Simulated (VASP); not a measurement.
# O (P1) in VASP: single point with PBEsol

Aim: the single point of O with PBEsol.

Everything below comes from runs of VASP 6.6.1. Logs are shortened: lines on timing, memory, paths and dates and some standing lists are left out, and cuts for length are marked.

**1. The cell of the first run**

The typed cell holds 4 atoms: a = 3.784 Å, b = 3.779 Å, c = 3.005 Å, α = 89.91°, β = 108.93°, γ = 90.40°.

**2. Single point, PBEsol (strained and its atoms moved)**

Contents of INCAR:

```
SYSTEM = O
  PREC = Accurate
  ENCUT = 520
  EDIFF = 1E-6
  ISMEAR = 0
  SIGMA = 0.05
  LREAL = .False.
  LASPH = .True.
  NELM = 100
  ALGO = Normal
  ISIF = 2
  LWAVE = .False.
  LCHARG = .False.
  GGA = PS
  NBANDS = 20
```

Contents of KPOINTS:

```
Automatic mesh
0
Gamma
  10 10 12
  0 0 0
```

Contents of POSCAR:

```
O
1.0
    3.7837026524     -0.0132336762     -0.0039701029
   -0.0128841538      3.7793770444     -0.0011747317
   -0.9718719737      0.0024730726      2.8438554369
O
4
Direct
    0.3350533057      0.7190474153      0.6816505207
    0.6848322310      0.6786880709      0.8265264550
    0.6427035196      0.3093735432      0.2836472750
    0.3374135129      0.2928909706      0.2081757493
```

Potentials or basis: VASP PAW PBE potentials, release 64 (O).

Command:

```
$ cat potpaw_PBE.64/O/POTCAR > POTCAR
$ mpirun -np 1 vasp_std > vasp.out
```

OUTCAR:

```text
SYSTEM = O
   PREC = Accurate
   ENCUT = 520
   EDIFF = 1E-6
   ISMEAR = 0
   LREAL = .False.
   LASPH = .True.
   NELM = 100
   ISIF = 2
   GGA = PS

 ion  position               nearest neighbor table
   1  0.335  0.719  0.682-   2 1.26
   2  0.685  0.679  0.827-   1 1.26
   3  0.643  0.309  0.284-   4 1.10
   4  0.337  0.293  0.208-   3 1.10

  LATTYP: Found a triclinic cell.
 ALAT       =     3.7837278779
 B/A-ratio  =     0.7942795697
 C/A-ratio  =     0.9988559723
 COS(alpha) =     0.0016311894
 COS(beta)  =     0.0069062020
 COS(gamma) =     0.3243755478

  Lattice vectors:

 A1 = (  -3.7837026524,   0.0132336762,   0.0039701029)
 A2 = (  -0.9718719737,   0.0024730726,   2.8438554369)
 A3 = (  -0.0128841538,   3.7793770444,  -0.0011747317)

Analysis of symmetry for initial positions (statically):
=====================================================================
 Subroutine PRICEL returns:
 Original cell was already a primitive cell.

 Routine SETGRP: Setting up the symmetry group for a
 triclinic supercell.

 Subroutine GETGRP returns: Found  1 space group operations
 (whereof  1 operations were pure point group operations)
 out of a pool of  2 trial point group operations.

The static configuration has the point symmetry C_1 .

Analysis of symmetry for dynamics (positions and initial velocities):
=====================================================================
 Subroutine PRICEL returns:
 Original cell was already a primitive cell.

 Routine SETGRP: Setting up the symmetry group for a
 triclinic supercell.

 Subroutine GETGRP returns: Found  1 space group operations
 (whereof  1 operations were pure point group operations)
 out of a pool of  2 trial point group operations.

The dynamic configuration has the point symmetry C_1 .

 Subroutine INISYM returns: Found  1 space group operations
 (whereof  1 operations are pure point group operations),
 and found     1 'primitive' translations

----------------------------------------------------------------------------------------

                                     Primitive cell

  volume of cell :      40.6522

  direct lattice vectors                    reciprocal lattice vectors
     3.783702652 -0.013233676 -0.003970103     0.264389436  0.000929406  0.090352829
    -0.012884154  3.779377044 -0.001174732     0.000925531  0.264597052  0.000086196
    -0.971871974  0.002473073  2.843855437     0.000369477  0.000110596  0.351761485

  length of vectors
     3.783727878  3.779399188  3.005337751     0.279403420  0.264598685  0.351761696

  position of ions in fractional coordinates (direct lattice)
     0.335053306  0.719047415  0.681650521
     0.684832231  0.678688071  0.826526455
     0.642703520  0.309373543  0.283647275
     0.337413513  0.292890971  0.208175749

  ion indices of the primitive-cell ions
   primitive index   ion index
                 1           1
                 2           2
                 3           3
                 4           4

----------------------------------------------------------------------------------------

 KPOINTS: Automatic mesh

Automatic generation of k-mesh.
 Grid dimensions read from file:
 generate k-points for:   10   10   12

 Generating k-lattice:

  Cartesian coordinates                     Fractional coordinates (reciprocal lattice)
     0.026438944  0.000092941  0.009035283     0.100000000 -0.000000000 -0.000000000
     0.000092553  0.026459705  0.000008620    -0.000000000  0.100000000  0.000000000
     0.000030790  0.000009216  0.029313457     0.000000000  0.000000000  0.083333333

  Length of vectors
     0.027940342  0.026459869  0.029313475

  Shift w.r.t. Gamma in fractional coordinates (k-lattice)
     0.000000000  0.000000000  0.000000000

 Subroutine IBZKPT returns following result:
 ===========================================

 Found    604 irreducible k-points:

 Following reciprocal coordinates:
            Coordinates               Weight
  0.000000  0.000000  0.000000      1.000000
  0.100000 -0.000000  0.000000      2.000000
  0.200000 -0.000000  0.000000      2.000000
  0.300000  0.000000  0.000000      2.000000
  0.400000  0.000000  0.000000      2.000000
  0.500000  0.000000  0.000000      1.000000
[... 16 lines left out ...]
 -0.400000  0.200000  0.000000      2.000000
 -0.300000  0.200000 -0.000000      2.000000
 [... further k-points ...]
   k-points           NKPTS =    604   k-points in BZ     NKDIM =    604   number of bands    NBANDS=     20
   number of dos      NEDOS =    301   number of ions     NIONS =      4
   total plane-waves  NPLWV =  18816
   dimension x,y,z NGX =    28 NGY =   28 NGZ =   24
   dimension x,y,z NGXF=    56 NGYF=   56 NGZF=   48
   ions per type =               4
   NGX,Y,Z   is equivalent  to a cutoff of  12.30, 12.32, 13.28 a.u.
   NGXF,Y,Z  is equivalent  to a cutoff of  24.60, 24.63, 26.55 a.u.
 SYSTEM =  O
   PREC   = accura    normal or accurate (medium, high low for compatibility)
   ISTART =      0    job   : 0-new  1-cont  2-samecut
   ICHARG =      2    charge: 1-file 2-atom 10-const
   ISPIN  =      1    spin polarized calculation?
   LNONCOLLINEAR =      F non collinear calculations
   LSORBIT =      F    spin-orbit coupling
   LASPH  =      T    aspherical Exc in radial PAW
   ENCUT  =  520.0 eV  38.22 Ry    6.18 a.u.   7.04  7.03  5.59*2*pi/ulx,y,z
   NELM   =    100;   NELMIN=  2; NELMDL= -5     # of ELM steps
   EDIFF  = 0.1E-05   stopping-criterion for ELM
   LREAL  =      F    real-space projection
   EDIFFG = 0.1E-04   stopping-criterion for IOM
   NSW    =      0    number of steps for IOM
   IBRION =     -1    ionic relax: 0-MD 1-quasi-New 2-CG
   NFREE  =      0    steps in history (QN), initial steepest desc. (CG)
   ISIF   =      2    stress and relaxation
   ISYM   =      2    0-nonsym 1-usesym 2-fastsym
   POTIM  = 0.5000    time-step for ionic-motion
   TEBEG  =    0.0;   TEEND  =   0.0 temperature during run
   PSTRESS=    0.0 pullay stress
   NELECT =      24.0000    total number of electrons
   NUPDOWN=      -1.0000    fix difference up-down
   EMIN   =  10.00;   EMAX   =-10.00  energy-range for DOS
   EFERMI =   0.00;   METHOD = LEGACY
   ISMEAR =     0;   SIGMA  =   0.05  broadening in eV -4-tet -1-fermi 0-gaus
   EFERMI_NEDOS =   21; number of points for ismear=-14 and -15
   IALGO  =     38    algorithm
   IMIX   =      4    mixing-type and parameters
     AMIX     =   0.40;   BMIX     =  1.00
     AMIX_MAG =   1.60;   BMIX_MAG =  1.00
  volume/ion in A,a.u.               =      10.16        68.58
  Fermi-wavevector in a.u.,A,eV,Ry     =   1.373359  2.595272 25.662142  1.886114
  Thomas-Fermi vector in A             =   2.498883
   LORBIT       =      0    0 simple, 1 ext, 2 COOP (PROOUT), +10 PAW based schemes
   GGA     = PS    functional components
   LHFCALC =     F    Hartree Fock is set to
   AEXX    =    0.0000 exact exchange contribution
   IVDW    =     0    specifies the selected vdW correction
   LEPSILON=     F    determine dielectric tensor
   LRPA    =     F    only Hartree local field effects (RPA)
 non-spin polarized calculation
 Gauss-broadening in eV      SIGMA  =   0.05
  energy-cutoff  :      520.00
  volume of cell :       40.65
 maximum number of plane-waves:      1112
   NGX = 15   NGY = 15   NGZ = 11

 number of electron      24.0000002 magnetization

 Free energy of the ion-electron system (eV)
  ---------------------------------------------------
  ext. energy  EPLUGINS =         0.00000000
  ---------------------------------------------------
  free energy    TOTEN  =       -20.05433502 eV

  energy without entropy =      -20.05433502  energy(sigma->0) =      -20.05433502

 E-fermi :   1.4424     XC(G=0): -10.1296

 val. band max:        1.1539141844   @ k =  -0.0000   0.5000   0.0000
 cond. band min:       1.7366348038   @ k =   0.5000   0.5000   0.0000
 fundamental gap:      0.5827206193
 Fermi energy:         1.4423852089

 k-point     1 :       0.0000    0.0000    0.0000
  band No.  band energies     occupation
      1     -29.2521      2.00000
      2     -24.0428      2.00000
      3     -13.3484      2.00000
      4     -11.0669      2.00000
      5      -8.6606      2.00000
      6      -8.1307      2.00000
[... 12 lines left out ...]
     19      16.0934      0.00000
     20      17.9744      0.00000

 k-point     2 :       0.1000   -0.0000    0.0000
  band No.  band energies     occupation
      1     -29.2489      2.00000
      2     -24.0365      2.00000
      3     -13.4720      2.00000
      4     -11.1033      2.00000
      5      -8.5996      2.00000
      6      -8.0026      2.00000
[... 12 lines left out ...]
     19      16.1613      0.00000
     20      18.2231      0.00000

 k-point     3 :       0.2000   -0.0000    0.0000
  band No.  band energies     occupation
      1     -29.2411      2.00000
      2     -24.0200      2.00000
      3     -13.7648      2.00000
      4     -11.1975      2.00000
      5      -8.5003      2.00000
      6      -7.8108      2.00000
[... 12 lines left out ...]
     19      16.0668      0.00000
     20      18.7947      0.00000

 k-point     4 :       0.3000    0.0000    0.0000
  band No.  band energies     occupation
      1     -29.2316      2.00000
      2     -23.9993      2.00000
      3     -14.0817      2.00000
      4     -11.3096      2.00000
      5      -8.4200      2.00000
      6      -7.8313      2.00000
[... 12 lines left out ...]
     19      15.8545      0.00000
     20      18.9349      0.00000

 k-point     5 :       0.4000    0.0000    0.0000
  band No.  band energies     occupation
      1     -29.2232      2.00000
      2     -23.9823      2.00000
      3     -14.3117      2.00000
      4     -11.3965      2.00000
      5      -8.3649      2.00000
      6      -7.8486      2.00000
[... 12 lines left out ...]
     19      15.7078      0.00000
     20      18.8496      0.00000
[... 353 lines left out ...]
      6      -7.7873      2.00000
[... 12 lines left out ...]
     19      15.8466      0.00000
     20      18.5106      0.00000

 k-point    22 :       0.5000    0.2000    0.0000
  band No.  band energies     occupation
      1     -29.2043      2.00000
      2     -24.0088      2.00000
      3     -14.2747      2.00000
      4     -11.6267      2.00000
      5      -8.2035      2.00000
      6      -7.7938      2.00000
[... 12 lines left out ...]
     19      15.7499      0.00000
     20      18.5754      0.00000

 k-point    23 :      -0.4000    0.2000    0.0000
  band No.  band energies     occupation
      1     -29.2072      2.00000
      2     -24.0153      2.00000
      3     -14.1969      2.00000
      4     -11.5842      2.00000
      5      -8.2304      2.00000
      6      -7.7874      2.00000
[... 12 lines left out ...]
     19      15.6918      0.00000
     20      18.5662      0.00000

 k-point    24 :      -0.3000    0.2000   -0.0000
  band No.  band energies     occupation
      1     -29.2151      2.00000
      2     -24.0328      2.00000
      3     -13.9756      2.00000
      4     -11.4788      2.00000
      5      -8.2973      2.00000
      6      -7.7696      2.00000
[... 12 lines left out ...]
     19      15.7110      0.00000
     20      18.4816      0.00000

 [... further k-points ...]
[... 5 lines left out ...]
  --------------------------------------------------------------------------------------
  -------------------------------------------------------------------------------------
  Total       12.3771955      0.5276176      1.7214257      0.7386110     -0.0263311      3.5084261
  in kB      487.8081792     20.7943878     67.8445728     29.1100276     -1.0377572    138.2735643
  external PRESSURE =     192.1490466 kB  Pullay stress =       0.0000000 kB

 VOLUME and BASIS-vectors are now :
 -----------------------------------------------------------------------------
  energy-cutoff  :      520.00
  volume of cell :       40.65
      direct lattice vectors                 reciprocal lattice vectors
     3.783702652 -0.013233676 -0.003970103     0.264389436  0.000929406  0.090352829
    -0.012884154  3.779377044 -0.001174732     0.000925531  0.264597052  0.000086196
    -0.971871974  0.002473073  2.843855437     0.000369477  0.000110596  0.351761485

 POSITION                                       TOTAL-FORCE (eV/Angst)
 -----------------------------------------------------------------------------------
      0.59600      2.71480      1.93634         0.992172     -0.871396      0.026235
      1.77918      2.55800      2.34701        -1.177283      0.521860     -0.190858
      2.15214      1.16144      0.80374        12.013014      0.094944      3.592998
      1.07058      1.10300      0.59034       -11.827902      0.254592     -3.428375
 -----------------------------------------------------------------------------------
    total drift:                                0.000721      0.001173      0.000992

  FREE ENERGIE OF THE ION-ELECTRON SYSTEM (eV)
  ---------------------------------------------------
  free  energy   TOTEN  =       -20.0543350167 eV

  energy  without entropy=      -20.0543350167  energy(sigma->0) =      -20.05433502
```

Run time: 4.5 min. Hardware: 1 thread of Intel Xeon Platinum 8488C (Sapphire Rapids), shared host; peak memory 0.4 GiB.

What came out:

| Property | Result |
| --- | --- |
| Free energy | -20.0543 eV |
| Pressure | 19.2 GPa |
| Largest force | 12.539 eV/Å |
| Band gap on the k mesh | 0.58 eV, indirect (least direct gap 0.64 eV) |

Forces on the atoms (eV/Å):
```
O     0.992  -0.871   0.026
O    -1.177   0.522  -0.191
O    12.013   0.095   3.593
O   -11.828   0.255  -3.428
```

Caveat: the cell differs from its parent crystal (strained and its atoms moved); the standard files for N, O and F lose accuracy on very short bonds; spin is off for a triplet molecule; the PAW data sets were made with another functional, which shifts forces and pressure a little.
